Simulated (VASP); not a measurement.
# CaSe (Fm-3m) in VASP: further runs

The runs below take CaSe through single point, relaxation of cell and atoms, with PBE.

All numbers are computed with VASP 6.6.1; they aren't measurements. Logs are shortened: lines on timing, memory, paths and dates and some standing lists are left out, and cuts for length are marked.

## (1) The cell of the first run

Symmetry: Fm-3m, No. 225, cubic system. The conventional cell has a = 5.957 Å, b = 5.957 Å, c = 5.957 Å, α = 90.00°, β = 90.00°, γ = 90.00°. Ca (site symmetry m-3m) has 6 Se at 2.98 Å within 3.9 Å. Se (site symmetry m-3m) has 6 Ca at 2.98 Å within 3.9 Å.

## (2) Single point, PBE

INCAR reads:

```
  PREC = Accurate
  ENCUT = 520
  EDIFF = 1E-6
  ISMEAR = 0
  SIGMA = 0.01
  LREAL = False
  LASPH = True
  NELM = 100
  ALGO = Normal
  ISIF = 2
  LWAVE = False
  LCHARG = True
  GGA = PE
  LELF = True
  LVHAR = True
  NBANDS = 15
```

KPOINTS reads:

```
Automatic mesh
0
Gamma
  8 8 8
```

POSCAR reads:

```
CaSe
1.0
    0.0000000000      2.9784907271      2.9784907271
    2.9784907271      0.0000000000      2.9784907271
    2.9784907271      2.9784907271      0.0000000000
Ca Se
1 1
Direct
    0.0000000000      0.0000000000      0.0000000000
    0.5000000000      0.5000000000      0.5000000000
```

Potentials or basis: VASP PAW PBE potentials, release 64 (Ca_sv, Se).

Started as:

```console
cat potpaw_PBE.64/Ca_sv/POTCAR potpaw_PBE.64/Se/POTCAR > POTCAR
mpirun -np 1 vasp_std > vasp.out
```

OUTCAR:

```text
PREC = Accurate
   ENCUT = 520
   EDIFF = 1E-6
   ISMEAR = 0
   LREAL = False
   LASPH = True
   NELM = 100
   ISIF = 2
   GGA = PE

 ion  position               nearest neighbor table
   1  0.000  0.000  0.000-   2 2.98   2 2.98   2 2.98   2 2.98   2 2.98   2 2.98
   2  0.500  0.500  0.500-   1 2.98   1 2.98   1 2.98   1 2.98   1 2.98   1 2.98

  LATTYP: Found a face centered cubic cell.
 ALAT       =     5.9569814542

  Lattice vectors:

 A1 = (   0.0000000000,   2.9784907271,   2.9784907271)
 A2 = (   2.9784907271,   0.0000000000,   2.9784907271)
 A3 = (   2.9784907271,   2.9784907271,   0.0000000000)

Analysis of symmetry for initial positions (statically):
=====================================================================
 Subroutine PRICEL returns:
 Original cell was already a primitive cell.

 Routine SETGRP: Setting up the symmetry group for a
 face centered cubic supercell.

 Subroutine GETGRP returns: Found 48 space group operations
 (whereof 48 operations were pure point group operations)
 out of a pool of 48 trial point group operations.

The static configuration has the point symmetry O_h .

Analysis of symmetry for dynamics (positions and initial velocities):
=====================================================================
 Subroutine PRICEL returns:
 Original cell was already a primitive cell.

 Routine SETGRP: Setting up the symmetry group for a
 face centered cubic supercell.

 Subroutine GETGRP returns: Found 48 space group operations
 (whereof 48 operations were pure point group operations)
 out of a pool of 48 trial point group operations.

The dynamic configuration has the point symmetry O_h .

 Subroutine INISYM returns: Found 48 space group operations
 (whereof 48 operations are pure point group operations),
 and found     1 'primitive' translations

----------------------------------------------------------------------------------------

                                     Primitive cell

  volume of cell :      52.8468

  direct lattice vectors                    reciprocal lattice vectors
     0.000000000  2.978490727  2.978490727    -0.167870256  0.167870256  0.167870256
     2.978490727  0.000000000  2.978490727     0.167870256 -0.167870256  0.167870256
     2.978490727  2.978490727  0.000000000     0.167870256  0.167870256 -0.167870256

  length of vectors
     4.212221982  4.212221982  4.212221982     0.290759812  0.290759812  0.290759812

  position of ions in fractional coordinates (direct lattice)
     0.000000000  0.000000000  0.000000000
     0.500000000  0.500000000  0.500000000

  ion indices of the primitive-cell ions
   primitive index   ion index
                 1           1
                 2           2

----------------------------------------------------------------------------------------

 KPOINTS: Automatic mesh

Automatic generation of k-mesh.
 Grid dimensions read from file:
 generate k-points for:    8    8    8

 Generating k-lattice:

  Cartesian coordinates                     Fractional coordinates (reciprocal lattice)
    -0.020983782  0.020983782  0.020983782     0.125000000  0.000000000  0.000000000
     0.020983782 -0.020983782  0.020983782     0.000000000  0.125000000  0.000000000
     0.020983782  0.020983782 -0.020983782     0.000000000  0.000000000  0.125000000

  Length of vectors
     0.036344976  0.036344976  0.036344976

  Shift w.r.t. Gamma in fractional coordinates (k-lattice)
     0.000000000  0.000000000  0.000000000

 Subroutine IBZKPT returns following result:
 ===========================================

 Found     29 irreducible k-points:

 Following reciprocal coordinates:
            Coordinates               Weight
  0.000000  0.000000  0.000000      1.000000
  0.125000  0.000000  0.000000      8.000000
  0.250000  0.000000  0.000000      8.000000
  0.375000  0.000000  0.000000      8.000000
  0.500000  0.000000  0.000000      4.000000
  0.125000  0.125000  0.000000      6.000000
[... 16 lines left out ...]
  0.500000  0.250000  0.125000     48.000000
 -0.375000  0.250000  0.125000     24.000000
 [... further k-points ...]
   k-points           NKPTS =     29   k-points in BZ     NKDIM =     29   number of bands    NBANDS=     15
   number of dos      NEDOS =    301   number of ions     NIONS =      2
   total plane-waves  NPLWV =  32768
   dimension x,y,z NGX =    32 NGY =   32 NGZ =   32
   dimension x,y,z NGXF=    64 NGYF=   64 NGZF=   64
   ions per type =               1   1
   NGX,Y,Z   is equivalent  to a cutoff of  12.63, 12.63, 12.63 a.u.
   NGXF,Y,Z  is equivalent  to a cutoff of  25.26, 25.26, 25.26 a.u.
 SYSTEM =  unknown system
   PREC   = accura    normal or accurate (medium, high low for compatibility)
   ISTART =      0    job   : 0-new  1-cont  2-samecut
   ICHARG =      2    charge: 1-file 2-atom 10-const
   ISPIN  =      1    spin polarized calculation?
   LNONCOLLINEAR =      F non collinear calculations
   LSORBIT =      F    spin-orbit coupling
   LASPH  =      T    aspherical Exc in radial PAW
   ENCUT  =  520.0 eV  38.22 Ry    6.18 a.u.   7.83  7.83  7.83*2*pi/ulx,y,z
   NELM   =    100;   NELMIN=  2; NELMDL= -5     # of ELM steps
   EDIFF  = 0.1E-05   stopping-criterion for ELM
   LREAL  =      F    real-space projection
   EDIFFG = 0.1E-04   stopping-criterion for IOM
   NSW    =      0    number of steps for IOM
   IBRION =     -1    ionic relax: 0-MD 1-quasi-New 2-CG
   NFREE  =      0    steps in history (QN), initial steepest desc. (CG)
   ISIF   =      2    stress and relaxation
   ISYM   =      2    0-nonsym 1-usesym 2-fastsym
   POTIM  = 0.5000    time-step for ionic-motion
   TEBEG  =    0.0;   TEEND  =   0.0 temperature during run
   PSTRESS=    0.0 pullay stress
   NELECT =      16.0000    total number of electrons
   NUPDOWN=      -1.0000    fix difference up-down
   EMIN   =  10.00;   EMAX   =-10.00  energy-range for DOS
   EFERMI =   0.00;   METHOD = LEGACY
   ISMEAR =     0;   SIGMA  =   0.01  broadening in eV -4-tet -1-fermi 0-gaus
   EFERMI_NEDOS =   21; number of points for ismear=-14 and -15
   IALGO  =     38    algorithm
   IMIX   =      4    mixing-type and parameters
     AMIX     =   0.40;   BMIX     =  1.00
     AMIX_MAG =   1.60;   BMIX_MAG =  1.00
  volume/ion in A,a.u.               =      26.42       178.31
  Fermi-wavevector in a.u.,A,eV,Ry     =   1.099281  2.077339 16.441524  1.208418
  Thomas-Fermi vector in A             =   2.235672
   LORBIT       =      0    0 simple, 1 ext, 2 COOP (PROOUT), +10 PAW based schemes
   GGA     = PE    functional components
   LHFCALC =     F    Hartree Fock is set to
   AEXX    =    0.0000 exact exchange contribution
   IVDW    =     0    specifies the selected vdW correction
   LEPSILON=     F    determine dielectric tensor
   LRPA    =     F    only Hartree local field effects (RPA)
 non-spin polarized calculation
 Gauss-broadening in eV      SIGMA  =   0.01
  energy-cutoff  :      520.00
  volume of cell :       52.85
 maximum number of plane-waves:      1436
   NGX = 15   NGY = 15   NGZ = 15

 number of electron      15.9999996 magnetization

 Free energy of the ion-electron system (eV)
  ---------------------------------------------------
  ext. energy  EPLUGINS =         0.00000000
  ---------------------------------------------------
  free energy    TOTEN  =        -9.48580883 eV

  energy without entropy =       -9.48580883  energy(sigma->0) =       -9.48580883

 E-fermi :   2.4127     XC(G=0):  -9.0666

 val. band max:        2.3024439454   @ k =   0.0000   0.0000   0.0000
 cond. band min:       4.3751667205   @ k =   0.5000   0.5000   0.0000
 fundamental gap:      2.0727227751
 Fermi energy:         2.4127387487

 k-point     1 :       0.0000    0.0000    0.0000
  band No.  band energies     occupation
      1     -37.5116      2.00000
      2     -18.5017      2.00000
      3     -18.5017      2.00000
      4     -18.5017      2.00000
      5      -9.4242      2.00000
      6       2.3024      2.00000
      7       2.3024      2.00000
      8       2.3024      2.00000
      9       5.5319      0.00000
     10       6.0146      0.00000
     11       6.0146      0.00000
     12       6.0146      0.00000
     13       6.5629      0.00000
     14       6.5629      0.00000
     15      11.9867      0.00000

 k-point     2 :       0.1250    0.0000    0.0000
  band No.  band energies     occupation
      1     -37.5107      2.00000
      2     -18.5172      2.00000
      3     -18.5028      2.00000
      4     -18.5028      2.00000
      5      -9.3363      2.00000
      6       1.5507      2.00000
      7       2.0729      2.00000
      8       2.0729      2.00000
      9       5.8793      0.00000
     10       6.2203      0.00000
     11       6.2203      0.00000
     12       6.5368      0.00000
     13       6.9540      0.00000
     14       6.9540      0.00000
     15      12.1208      0.00000

 k-point     3 :       0.2500    0.0000    0.0000
  band No.  band energies     occupation
      1     -37.5086      2.00000
      2     -18.5540      2.00000
      3     -18.5053      2.00000
      4     -18.5053      2.00000
      5      -9.1135      2.00000
      6       0.3434      2.00000
      7       1.6292      2.00000
      8       1.6292      2.00000
      9       6.0096      0.00000
     10       6.7226      0.00000
     11       6.7226      0.00000
     12       7.9141      0.00000
     13       7.9141      0.00000
     14       7.9203      0.00000
     15      11.5979      0.00000
[... 343 lines left out ...]
 k-point    23 :       0.5000    0.2500    0.1250
  band No.  band energies     occupation
      1     -37.5053      2.00000
      2     -18.5778      2.00000
      3     -18.5300      2.00000
      4     -18.5143      2.00000
      5      -8.8430      2.00000
      6      -0.3223      2.00000
      7       0.9096      2.00000
      8       1.1929      2.00000
      9       6.1827      0.00000
     10       7.4520      0.00000
     11       7.7558      0.00000
     12       7.9052      0.00000
     13       8.3678      0.00000
     14       9.9294      0.00000
     15      10.2418      0.00000

 k-point    24 :      -0.3750    0.2500    0.1250
  band No.  band energies     occupation
      1     -37.5046      2.00000
      2     -18.5858      2.00000
      3     -18.5317      2.00000
      4     -18.5172      2.00000
      5      -8.7762      2.00000
      6      -0.4592      2.00000
      7       0.7205      2.00000
      8       1.1051      2.00000
      9       6.7525      0.00000
     10       7.0326      0.00000
     11       7.9659      0.00000
     12       8.2249      0.00000
     13       8.5653      0.00000
     14       9.4494      0.00000
     15      10.7664      0.00000

 [... further k-points ...]

------------------------ aborting loop because EDIFF is reached ----------------------------------------

  FORCE on cell =-STRESS in cart. coord.  units (eV):
  Direction    XX          YY          ZZ          XY          YZ          ZX
  --------------------------------------------------------------------------------------
  -------------------------------------------------------------------------------------
  Total        0.0626031      0.0626031      0.0626031     -0.0000000     -0.0000000     -0.0000000
  in kB        1.8979619      1.8979619      1.8979619     -0.0000000     -0.0000000     -0.0000000
  external PRESSURE =       1.8979619 kB  Pullay stress =       0.0000000 kB

 VOLUME and BASIS-vectors are now :
 -----------------------------------------------------------------------------
  energy-cutoff  :      520.00
  volume of cell :       52.85
      direct lattice vectors                 reciprocal lattice vectors
     0.000000000  2.978490727  2.978490727    -0.167870256  0.167870256  0.167870256
     2.978490727  0.000000000  2.978490727     0.167870256 -0.167870256  0.167870256
     2.978490727  2.978490727  0.000000000     0.167870256  0.167870256 -0.167870256

 POSITION                                       TOTAL-FORCE (eV/Angst)
 -----------------------------------------------------------------------------------
      0.00000      0.00000      0.00000         0.000000      0.000000     -0.000000
      2.97849      2.97849      2.97849         0.000000      0.000000      0.000000
 -----------------------------------------------------------------------------------
    total drift:                                0.000000     -0.000000     -0.000000

  FREE ENERGIE OF THE ION-ELECTRON SYSTEM (eV)
  ---------------------------------------------------
  free  energy   TOTEN  =        -9.4858088339 eV

  energy  without entropy=       -9.4858088339  energy(sigma->0) =       -9.48580883
```

Run time: 32 s. Hardware: 1 thread of AMD EPYC 7R43 (Zen 3), shared host; peak memory 0.15 GiB.

Results:

```
Free energy            : -9.4858 eV
Pressure               : 0.2 GPa
Band gap on the k mesh : 2.07 eV (least direct gap 2.99 eV)
```

A k mesh can miss the band edges.

## (3) Relaxation of cell and atoms, PBE

INCAR reads:

```
PREC     = Accurate       # precision mode
ENCUT    = 600            # plane-wave cutoff, eV
EDIFF    = 1E-6           # SCF threshold, eV
ISMEAR   = 0              # smearing method
SIGMA    = 0.01           # smearing width, eV
LREAL    = False          # projectors in reciprocal space
LASPH    = True           # aspherical terms in the spheres
NELM     = 60             # most SCF steps
ALGO     = Normal         # electronic algorithm
ISIF     = 3              # what is computed and relaxed
LWAVE    = False          # write WAVECAR
LCHARG   = False          # write CHGCAR
GGA      = PE             # functional
IBRION   = 2              # ionic algorithm
NSW      = 80             # ionic steps
EDIFFG   = -0.001         # ionic threshold
```

KPOINTS is that of step 2.

POSCAR is that of step 2.

Potentials or basis: VASP PAW PBE potentials, release 64 (Ca_sv, Se).

Started as:

```console
cat potpaw_PBE.64/Ca_sv/POTCAR potpaw_PBE.64/Se/POTCAR > POTCAR
mpirun -np 1 vasp_std > vasp.out
```

Run time: 76 s. Hardware: 1 thread of AMD EPYC 7R43 (Zen 3), shared host; peak memory 0.18 GiB.

It converged, with:

```yaml
Free_energy: -9.4861 eV
Relaxed_volume: 26.54 Å³/atom
Relaxed_cell: a = 4.218 Å, b = 4.218 Å, c = 4.218 Å, α = 60.00°, β = 60.00°, γ = 60.00°
Space_group_after_relaxing_to_0.1_Å: Fm-3m (No. 225)
Energy_gained_by_relaxing: 0.1 meV/atom
Ionic_steps: 3
Pressure_after_relaxing: 0.0 GPa
Band_gap_on_the_k_mesh: 2.08 eV (least direct gap 2.99 eV)
```

The path:
```csv
step,energy change (eV),largest force (eV/Å),pressure (GPa),volume (Å³)
1,0.0000,0.0000,0.20,52.85
2,-0.0001,0.0000,-0.03,53.11
3,-0.0001,0.0000,0.00,53.07
```

Final structure:
```cif
data_structure
_symmetry_space_group_name_H-M 'P 1'
_symmetry_Int_Tables_number 1
_cell_length_a 4.2182
_cell_length_b 4.2182
_cell_length_c 4.2182
_cell_angle_alpha 60.000
_cell_angle_beta 60.000
_cell_angle_gamma 60.000
_cell_volume 53.07
loop_
_atom_site_label
_atom_site_type_symbol
_atom_site_fract_x
_atom_site_fract_y
_atom_site_fract_z
_atom_site_occupancy
Ca1 Ca 0.00000 0.00000 0.00000 1
Se1 Se 0.50000 0.50000 0.50000 1
```

Levels at points of the mesh, in eV from the valence-band top:
```
           k point  band 4  band 5  band 6  band 7  band 8  band 9  band 10  band 11  band 12
(0.00, 0.00, 0.00)  -20.82  -11.71    0.00    0.00    0.00    3.21     3.71     3.71     3.71
(0.50, 0.00, 0.00)  -20.82  -11.06   -3.19   -1.15   -1.15    4.48     5.41     5.44     5.44
(0.50, 0.50, 0.00)  -20.85  -11.16   -2.46   -0.91   -0.91    2.08     4.94     5.00     5.93
```
